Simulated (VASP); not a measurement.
# VASP 6.6.1 run: Cu2Se

INCAR

```
GGA = AM
LDAU = .TRUE.
ISMEAR = -5
LDAUTYPE = 2
NSW = 0
ISIF = 2
LREAL = .FALSE.
NBANDS = 21
IBRION = -1
NELM = 75
SIGMA = 0.1
LASPH = .TRUE.
LDAUL = 2 -1
LDAUJ = 0 0
ENCUT = 520
LWAVE = .FALSE.
PREC = Accurate
LCHARG = .FALSE.
LDAUU = 4.0 0
LMAXMIX = 4
EDIFF = 1E-7
```

KPOINTS

```
KPOINTS created by Atomic Simulation Environment
0
Gamma
8 8 8
0 0 0
```

POSCAR

```
Cu Se
 1.0000000000000000
     0.0000000000000000    3.0056814075000000    3.0056814075000000
     3.0056814075000000    0.0000000000000000    3.0056814075000000
     3.0056814075000000    3.0056814075000000    0.0000000000000000
 Cu  Se
   2   1
Cartesian
  1.5028407037500000  1.5028407037500000  1.5028407037500000
  3.0056814075000000  3.0056814075000000  3.0056814075000000
  0.0000000000000000  0.0000000000000000  0.0000000000000000
```

The recommended PBE PAW datasets give the neutral cell 28 valence electrons.

Command

```
mpirun -np 1 vasp_std
```

**Question.** Predict the outcome of this run.

**Answer.** It converged. Results: gap between bands v and c on the k mesh -0.08 eV (bands overlap: a metal); least direct gap on the k mesh 0.00 eV; pressure -11.0 GPa. Band v is the last that the valence electrons fill when counted band by band, and c is the next.

OSZICAR

```
N       E                     dE             d eps       ncg     rms          rms(c)
DAV:   1     0.185858949072E+03    0.18586E+03   -0.13026E+04  1218   0.185E+03
DAV:   2     0.474077752007E+01   -0.18112E+03   -0.17385E+03  1228   0.315E+02
DAV:   3    -0.881180857309E+01   -0.13553E+02   -0.13096E+02  1472   0.106E+02
DAV:   4    -0.921894144809E+01   -0.40713E+00   -0.40649E+00  1421   0.177E+01
DAV:   5    -0.922841576663E+01   -0.94743E-02   -0.94845E-02  1484   0.245E+00    0.539E+00
DAV:   6    -0.901614679376E+01    0.21227E+00   -0.38253E+00  1491   0.660E+01    0.311E+00
DAV:   7    -0.885853666316E+01    0.15761E+00   -0.86345E-01  1600   0.358E+01    0.132E+00
DAV:   8    -0.885746245780E+01    0.10742E-02   -0.11407E-01  1722   0.107E+01    0.672E-01
DAV:   9    -0.885546027727E+01    0.20022E-02   -0.13337E-02  1902   0.520E+00    0.224E-01
DAV:  10    -0.885488638391E+01    0.57389E-03   -0.47700E-03  1742   0.203E+00    0.546E-02
DAV:  11    -0.885509746654E+01   -0.21108E-03   -0.87725E-04  1682   0.676E-01    0.285E-02
DAV:  12    -0.885508871112E+01    0.87554E-05   -0.98144E-05  1954   0.403E-01    0.135E-02
DAV:  13    -0.885509113949E+01   -0.24284E-05   -0.17021E-05  1395   0.141E-01    0.526E-03
DAV:  14    -0.885509176101E+01   -0.62152E-06   -0.32812E-06  1776   0.262E-02    0.315E-03
DAV:  15    -0.885509178362E+01   -0.22610E-07   -0.19280E-07  1212   0.263E-02
   1 F= -.88550918E+01 E0= -.88550918E+01  d E =0.000000E+00
```

On sound settings PBE gives a gap of -0.12 eV on its mesh and a pressure of -7.1 GPa for the intended cell.

Run time: the VASP run behind this (3 atoms in its input) took 44 s of wall time on one MPI rank of Intel Xeon Platinum 8488C. The host was shared, so the time is rough.
